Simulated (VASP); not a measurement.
# ZrSnTe (P4/nmm) in VASP: further runs

ZrSnTe is run at these levels: PBEsol; tasks: relaxation of shape and atoms at fixed volume.

Everything below comes from runs of VASP 6.6.1. Logs are shortened: lines on timing, memory, paths and dates and some standing lists are left out, and cuts for length are marked.

## (1) The cell of the first run

Symmetry: P4/nmm, No. 129, tetragonal system. Conventional cell: a = 4.082 Å, b = 4.082 Å, c = 8.770 Å, α = 90.00°, β = 90.00°, γ = 90.00°. Zr (site symmetry 4mm) has 5 Te at 3.06 to 3.10 Å and 4 Sn at 3.09 Å and 4 Zr at 4.08 Å within 4.1 Å. Sn (site symmetry -4m2) has 8 Sn at 2.89 to 4.08 Å and 4 Zr at 3.09 Å and 4 Te at 3.92 Å within 4.1 Å. Te (site symmetry 4mm) has 5 Zr at 3.06 to 3.10 Å and 8 Te at 3.55 to 4.08 Å and 4 Sn at 3.92 Å within 4.1 Å.

## (2) Relaxation of shape and atoms at fixed volume, PBEsol (24.35 Å³/atom)

Contents of INCAR:

```
ALGO = Fast ; EDIFF = 1E-6
EDIFFG = -0.01 ; ENCUT = 600
GGA = PS ; IBRION = 2
ISIF = 4 ; ISMEAR = 0
LASPH = True ; LCHARG = False
LREAL = False ; LWAVE = False
NELM = 80 ; NSW = 50
PREC = Accurate ; SIGMA = 0.1
```

Contents of KPOINTS:

```
k-points
0
Gamma
  10 10 4
```

Contents of POSCAR:

```
ZrSnTe
1.0
    4.0818708263      0.0000000000      0.0000000000
    0.0000000000      4.0818708263      0.0000000000
    0.0000000000      0.0000000000      8.7701880020
Zr Sn Te
2 2 2
Direct
    0.5000000000      0.0000000000      0.2645754297
    0.0000000000      0.5000000000      0.7354245703
    0.0000000000      0.0000000000      0.0000000000
    0.5000000000      0.5000000000      0.0000000000
    0.5000000000      0.0000000000      0.6182875592
    0.0000000000      0.5000000000      0.3817124408
```

Potentials or basis: VASP PAW PBE potentials, release 64 (Zr_sv, Sn_d, Te).

Run with:

```bash
cat potpaw_PBE.64/Zr_sv/POTCAR potpaw_PBE.64/Sn_d/POTCAR potpaw_PBE.64/Te/POTCAR > POTCAR
mpirun -np 1 vasp_std > vasp.out
```

OUTCAR:

```text
EDIFF = 1E-6
   EDIFFG = -0.01
   ENCUT = 600
   GGA = PS
   IBRION = 2
   ISIF = 4
   ISMEAR = 0
   LASPH = True
   LREAL = False
   NELM = 80
   NSW = 50
   PREC = Accurate

 ion  position               nearest neighbor table
   1  0.500  0.000  0.265-   6 3.06   6 3.06   6 3.06   6 3.06   4 3.09   3 3.09   3 3.09   4 3.09
                             5 3.10
   2  0.000  0.500  0.735-   5 3.06   5 3.06   5 3.06   5 3.06   4 3.09   4 3.09   3 3.09   3 3.09
                             6 3.10
   3  0.000  0.000  0.000-   4 2.89   4 2.89   4 2.89   4 2.89   2 3.09   1 3.09   1 3.09   2 3.09

   4  0.500  0.500  0.000-   3 2.89   3 2.89   3 2.89   3 2.89   2 3.09   2 3.09   1 3.09   1 3.09

   5  0.500  0.000  0.618-   2 3.06   2 3.06   2 3.06   2 3.06   1 3.10   6 3.55   6 3.55   6 3.55
                             6 3.55
   6  0.000  0.500  0.382-   1 3.06   1 3.06   1 3.06   1 3.06   2 3.10   5 3.55   5 3.55   5 3.55
                             5 3.55

  LATTYP: Found a simple tetragonal cell.
 ALAT       =     4.0818708263
 C/A-ratio  =     2.1485706861

  Lattice vectors:

 A1 = (   4.0818708263,   0.0000000000,   0.0000000000)
 A2 = (   0.0000000000,   4.0818708263,   0.0000000000)
 A3 = (   0.0000000000,   0.0000000000,   8.7701880020)

Analysis of symmetry for initial positions (statically):
=====================================================================
 Subroutine PRICEL returns:
 Original cell was already a primitive cell.

 Routine SETGRP: Setting up the symmetry group for a
 simple tetragonal supercell.

 Subroutine GETGRP returns: Found 16 space group operations
 (whereof  8 operations were pure point group operations)
 out of a pool of 16 trial point group operations.

The static configuration has the point symmetry D_2d.
 The point group associated with its full space group is D_4h.

Analysis of symmetry for dynamics (positions and initial velocities):
=====================================================================
 Subroutine PRICEL returns:
 Original cell was already a primitive cell.

 Routine SETGRP: Setting up the symmetry group for a
 simple tetragonal supercell.

 Subroutine GETGRP returns: Found 16 space group operations
 (whereof  8 operations were pure point group operations)
 out of a pool of 16 trial point group operations.

The dynamic configuration has the point symmetry D_2d.
 The point group associated with its full space group is D_4h.

 Subroutine INISYM returns: Found 16 space group operations
 (whereof  8 operations are pure point group operations),
 and found     1 'primitive' translations

----------------------------------------------------------------------------------------

                                     Primitive cell

  volume of cell :     146.1260

  direct lattice vectors                    reciprocal lattice vectors
     4.081870826  0.000000000  0.000000000     0.244985704  0.000000000  0.000000000
     0.000000000  4.081870826  0.000000000     0.000000000  0.244985704  0.000000000
     0.000000000  0.000000000  8.770188002     0.000000000  0.000000000  0.114022641

  length of vectors
     4.081870826  4.081870826  8.770188002     0.244985704  0.244985704  0.114022641

  position of ions in fractional coordinates (direct lattice)
     0.500000000  0.000000000  0.264575430
     0.000000000  0.500000000  0.735424570
     0.000000000  0.000000000  0.000000000
     0.500000000  0.500000000  0.000000000
     0.500000000  0.000000000  0.618287559
     0.000000000  0.500000000  0.381712441

  ion indices of the primitive-cell ions
   primitive index   ion index
                 1           1
                 2           2
                 3           3
                 4           4
                 5           5
                 6           6

[... 86 lines left out ...]
   ISMEAR =     0;   SIGMA  =   0.10  broadening in eV -4-tet -1-fermi 0-gaus
   EFERMI_NEDOS =   21; number of points for ismear=-14 and -15
   IALGO  =     68    algorithm
   IMIX   =      4    mixing-type and parameters
     AMIX     =   0.40;   BMIX     =  1.00
     AMIX_MAG =   1.60;   BMIX_MAG =  1.00
  volume/ion in A,a.u.               =      24.35       164.35
  Fermi-wavevector in a.u.,A,eV,Ry     =   1.243252  2.349405 21.030178  1.545674
  Thomas-Fermi vector in A             =   2.377570
   LORBIT       =      0    0 simple, 1 ext, 2 COOP (PROOUT), +10 PAW based schemes
   GGA     = PS    functional components
   LHFCALC =     F    Hartree Fock is set to
   AEXX    =    0.0000 exact exchange contribution
   IVDW    =     0    specifies the selected vdW correction
   LEPSILON=     F    determine dielectric tensor
   LRPA    =     F    only Hartree local field effects (RPA)
 conjugate gradient relaxation of ions
 non-spin polarized calculation
 RMM-DIIS sequential band-by-band and
 Gauss-broadening in eV      SIGMA  =   0.10
  energy-cutoff  :      600.00
  volume of cell :      146.13
 maximum number of plane-waves:      4928
 NGX is ok and might be reduce to    36
   NGX = 17   NGY = 17   NGZ = 35

--------------------------------------- Ionic step        1  -------------------------------------------

 number of electron      64.0000016 magnetization

 Free energy of the ion-electron system (eV)
  ---------------------------------------------------
  ext. energy  EPLUGINS =         0.00000000
  ---------------------------------------------------
  free energy    TOTEN  =       -38.26913011 eV

  energy without entropy =      -38.26177365  energy(sigma->0) =      -38.26545188

------------------------ aborting loop because EDIFF is reached ----------------------------------------

  FORCE on cell =-STRESS in cart. coord.  units (eV):
  Direction    XX          YY          ZZ          XY          YZ          ZX
  --------------------------------------------------------------------------------------
  -------------------------------------------------------------------------------------
  Total       -2.2744091     -2.2744091     -2.3491564      0.0000000      0.0000000     -0.0000000
  in kB      -24.9374337    -24.9374337    -25.7569896      0.0000000      0.0000000     -0.0000000
  external PRESSURE =     -25.2106190 kB  Pullay stress =       0.0000000 kB

 VOLUME and BASIS-vectors are now :
 -----------------------------------------------------------------------------
  energy-cutoff  :      600.00
  volume of cell :      146.13
      direct lattice vectors                 reciprocal lattice vectors
     4.081870826  0.000000000  0.000000000     0.244985704  0.000000000  0.000000000
     0.000000000  4.081870826  0.000000000     0.000000000  0.244985704  0.000000000
     0.000000000  0.000000000  8.770188002     0.000000000  0.000000000  0.114022641

 POSITION                                       TOTAL-FORCE (eV/Angst)
 -----------------------------------------------------------------------------------
      2.04094      0.00000      2.32038        -0.000000      0.000000     -0.054123
      0.00000      2.04094      6.44981         0.000000      0.000000      0.054123
      0.00000      0.00000      0.00000         0.000000     -0.000000      0.000000
      2.04094      2.04094      0.00000        -0.000000      0.000000      0.000000
      2.04094      0.00000      5.42250         0.000000     -0.000000      0.010111
      0.00000      2.04094      3.34769         0.000000      0.000000     -0.010111
 -----------------------------------------------------------------------------------
    total drift:                                0.000000      0.000000     -0.000000

  FREE ENERGIE OF THE ION-ELECTRON SYSTEM (eV)
  ---------------------------------------------------
  free  energy   TOTEN  =       -38.2691301109 eV

  energy  without entropy=      -38.2617736505  energy(sigma->0) =      -38.26545188

--------------------------------------- Ionic step        2  -------------------------------------------

 number of electron      64.0000016 magnetization

 Free energy of the ion-electron system (eV)
  ---------------------------------------------------
  ext. energy  EPLUGINS =         0.00000000
  ---------------------------------------------------
  free energy    TOTEN  =       -38.26927342 eV

  energy without entropy =      -38.26186664  energy(sigma->0) =      -38.26557003

 E-fermi :   9.4975     XC(G=0): -10.9006

 val. band max:        9.4968665806   @ k =   0.4000   0.0000   0.2500
 cond. band min:       9.5017022624   @ k =   0.0000   0.0000   0.0000
 fundamental gap:      0.0048356818
 Fermi energy:         9.4974670981

 k-point     1 :       0.0000    0.0000    0.0000
  band No.  band energies     occupation
      1     -40.2177      2.00000
      2     -40.2174      2.00000
      3     -18.2848      2.00000
      4     -18.2848      2.00000
      5     -18.2846      2.00000
      6     -18.2846      2.00000
[... 973 lines left out ...]
     37      10.7600      0.00000
     38      11.4060      0.00000

 [... further k-points ...]

------------------------ aborting loop because EDIFF is reached ----------------------------------------

  FORCE on cell =-STRESS in cart. coord.  units (eV):
  Direction    XX          YY          ZZ          XY          YZ          ZX
  --------------------------------------------------------------------------------------
  -------------------------------------------------------------------------------------
  Total       -2.2935272     -2.2935272     -2.2564346      0.0000000      0.0000000      0.0000000
  in kB      -25.1470506    -25.1470506    -24.7403547      0.0000000      0.0000000      0.0000000
  external PRESSURE =     -25.0114853 kB  Pullay stress =       0.0000000 kB

 VOLUME and BASIS-vectors are now :
 -----------------------------------------------------------------------------
  energy-cutoff  :      600.00
  volume of cell :      146.13
      direct lattice vectors                 reciprocal lattice vectors
     4.082688727  0.000000000 -0.000000000     0.244936626  0.000000000 -0.000000000
     0.000000000  4.082688727  0.000000000     0.000000000  0.244936626  0.000000000
     0.000000000  0.000000000  8.766674425     0.000000000  0.000000000  0.114068340

 POSITION                                       TOTAL-FORCE (eV/Angst)
 -----------------------------------------------------------------------------------
      2.04134      0.00000      2.31684        -0.000000      0.000000     -0.007311
      0.00000      2.04134      6.44984         0.000000     -0.000000      0.007311
      0.00000      4.08269     -0.00000         0.000000      0.000000      0.000000
      2.04134      2.04134     -0.00000         0.000000     -0.000000      0.000000
      2.04134      4.08269      5.42081         0.000000     -0.000000      0.009882
      0.00000      2.04134      3.34586        -0.000000     -0.000000     -0.009882
 -----------------------------------------------------------------------------------
    total drift:                                0.000000      0.000000      0.000000

  FREE ENERGIE OF THE ION-ELECTRON SYSTEM (eV)
  ---------------------------------------------------
  free  energy   TOTEN  =       -38.2692734159 eV

  energy  without entropy=      -38.2618666394  energy(sigma->0) =      -38.26557003

 reached required accuracy - stopping structural energy minimisation
```

It took 19 min on 1 thread of Intel Xeon 6975P-C (Granite Rapids), shared host; peak memory 0.59 GiB.

What came out:

```yaml
Free_energy: -38.2693 eV
Energy_gained_by_relaxing: 0.0 meV/atom
Ionic_steps: 2
Pressure_after_relaxing: -2.5 GPa
Largest_force_after_relaxing: 0.010 eV/Å
Band_gap_on_the_k_mesh: zero (bands 32 and 33 overlap by 0.14 eV)
```

Forces on the atoms (eV/Å):
```
Zr   0.000  0.000 -0.007
Zr   0.000  0.000  0.007
Sn   0.000  0.000  0.000
Sn   0.000  0.000  0.000
Te   0.000  0.000  0.010
Te   0.000  0.000 -0.010
```

The path:
```
step  energy change (eV)  largest force (eV/Å)  pressure (GPa)  volume (Å³)
   1              0.0000                0.0541           -2.52       146.13
   2             -0.0001                0.0099           -2.50       146.13
```

Final structure:
```xyz
6
Lattice="4.0827 0.0000 0.0000 0.0000 4.0827 0.0000 0.0000 0.0000 8.7667" Properties=species:S:1:pos:R:3 pbc="T T T"
Zr    2.0413    0.0000    2.3168
Zr    0.0000    2.0413    6.4498
Sn    0.0000    4.0827    0.0000
Sn    2.0413    2.0413    0.0000
Te    2.0413    4.0827    5.4208
Te    0.0000    2.0413    3.3459
```

Levels at points of the mesh, in eV from the Fermi level:
```tsv
k point	band 29	band 30	band 31	band 32	band 33	band 34	band 35	band 36
(0.00, 0.00, 0.00)	-1.87	-1.14	-1.14	-0.49	0.00	0.11	0.66	0.81
(0.50, 0.00, 0.00)	-1.51	-1.51	-0.63	-0.63	0.61	0.61	1.42	1.42
(0.50, 0.50, 0.00)	-3.14	-3.14	-1.97	-1.97	1.76	1.77	1.85	1.98
(0.00, 0.00, 0.50)	-2.37	-2.07	-1.11	-1.11	0.42	0.50	0.58	0.66
(0.50, 0.00, 0.50)	-1.41	-1.41	-0.33	-0.33	0.85	0.85	1.39	1.39
(0.50, 0.50, 0.50)	-2.94	-2.94	-2.13	-2.13	1.19	1.19	1.79	1.83
```

Caveat: the PAW data sets were made with another functional, which shifts forces and pressure a little; spin-orbit coupling is left out, which moves the levels of the heavy elements.

## (3) Relaxation of shape and atoms at fixed volume, PBEsol (25.06 Å³/atom)

This run uses another cell than the first one, of 25.06 Å³/atom.

Contents of INCAR:

```
PREC = Accurate
ENCUT = 600
EDIFF = 1E-6
ISMEAR = 0
SIGMA = 0.1
LREAL = False
LASPH = True
NELM = 100
ALGO = Fast
ISIF = 4
LWAVE = False
LCHARG = False
GGA = PS
IBRION = 2
NSW = 50
EDIFFG = -0.01
```

Contents of KPOINTS:

```
Automatic mesh
0
Gamma
  10 10 4
```

Contents of POSCAR:

```
ZrSnTe
1.0
    4.1214936204      0.0000000000      0.0000000000
    0.0000000000      4.1214936204      0.0000000000
    0.0000000000      0.0000000000      8.8529251830
Zr Sn Te
2 2 2
Direct
    0.5000000000      0.0000000000      0.2642303554
    0.0000000000      0.5000000000      0.7357696446
    0.0000000000      0.0000000000      0.0000000000
    0.5000000000      0.5000000000      0.0000000000
    0.5000000000      0.0000000000      0.6185852004
    0.0000000000      0.5000000000      0.3814147996
```

Potentials or basis: VASP PAW PBE potentials, release 64 (Zr_sv, Sn_d, Te).

Run with:

```bash
cat potpaw_PBE.64/Zr_sv/POTCAR potpaw_PBE.64/Sn_d/POTCAR potpaw_PBE.64/Te/POTCAR > POTCAR
mpirun -np 1 vasp_std > vasp.out
```

Run time: 28 min. Hardware: 1 thread of Intel Xeon 6975P-C (Granite Rapids), shared host; peak memory 0.6 GiB.

It converged, with:

```
Free energy                  : -38.1739 eV
Energy gained by relaxing    : 0.0 meV/atom
Ionic steps                  : 6
Pressure after relaxing      : -4.7 GPa
Largest force after relaxing : 0.006 eV/Å
Band gap on the k mesh       : zero (bands 32 and 33 overlap by 0.13 eV)
```

Forces in eV/Å, atoms in the order of the input:
```
Zr   0.000  0.000 -0.002
Zr   0.000  0.000  0.002
Sn   0.000  0.000  0.000
Sn   0.000  0.000  0.000
Te   0.000  0.000  0.006
Te   0.000  0.000 -0.006
```

Step by step:
| step | energy change (eV) | largest force (eV/Å) | pressure (GPa) | volume (Å³) |
| --- | --- | --- | --- | --- |
| 1 | 0.0000 | 0.0578 | -4.70 | 150.38 |
| 2 | -0.0002 | 0.0132 | -4.69 | 150.38 |
| 3 | -0.0002 | 0.0109 | -4.69 | 150.38 |
| 4 | -0.0002 | 0.0108 | -4.68 | 150.38 |
| 5 | -0.0002 | 0.0111 | -4.69 | 150.38 |
| 6 | -0.0002 | 0.0063 | -4.69 | 150.38 |

Final structure:
```
Zr Sn Te
1.0
     4.12164    0.00000    0.00000
     0.00000    4.12164    0.00000
     0.00000    0.00000    8.85229
Zr Sn Te
2 2 2
Direct
  0.50000 0.00000 0.26378
  0.00000 0.50000 0.73622
  0.00000 0.00000 0.00000
  0.50000 0.50000 0.00000
  0.50000 0.00000 0.61873
  0.00000 0.50000 0.38127
```

Levels at points of the mesh, in eV from the Fermi level:
```tsv
k point	band 29	band 30	band 31	band 32	band 33	band 34	band 35	band 36
(0.00, 0.00, 0.00)	-1.79	-1.15	-1.15	-0.50	-0.03	0.11	0.57	0.64
(0.50, 0.00, 0.00)	-1.47	-1.47	-0.60	-0.60	0.56	0.56	1.37	1.37
(0.50, 0.50, 0.00)	-3.09	-3.09	-1.90	-1.90	1.68	1.68	1.69	1.69
(0.00, 0.00, 0.50)	-2.37	-1.98	-1.12	-1.12	0.35	0.49	0.57	0.64
(0.50, 0.00, 0.50)	-1.36	-1.36	-0.32	-0.32	0.79	0.79	1.38	1.38
(0.50, 0.50, 0.50)	-2.86	-2.86	-2.06	-2.06	1.12	1.13	1.69	1.69
```

Caveat: the PAW data sets were made with another functional, which shifts forces and pressure a little; spin-orbit coupling is left out, which moves the levels of the heavy elements.
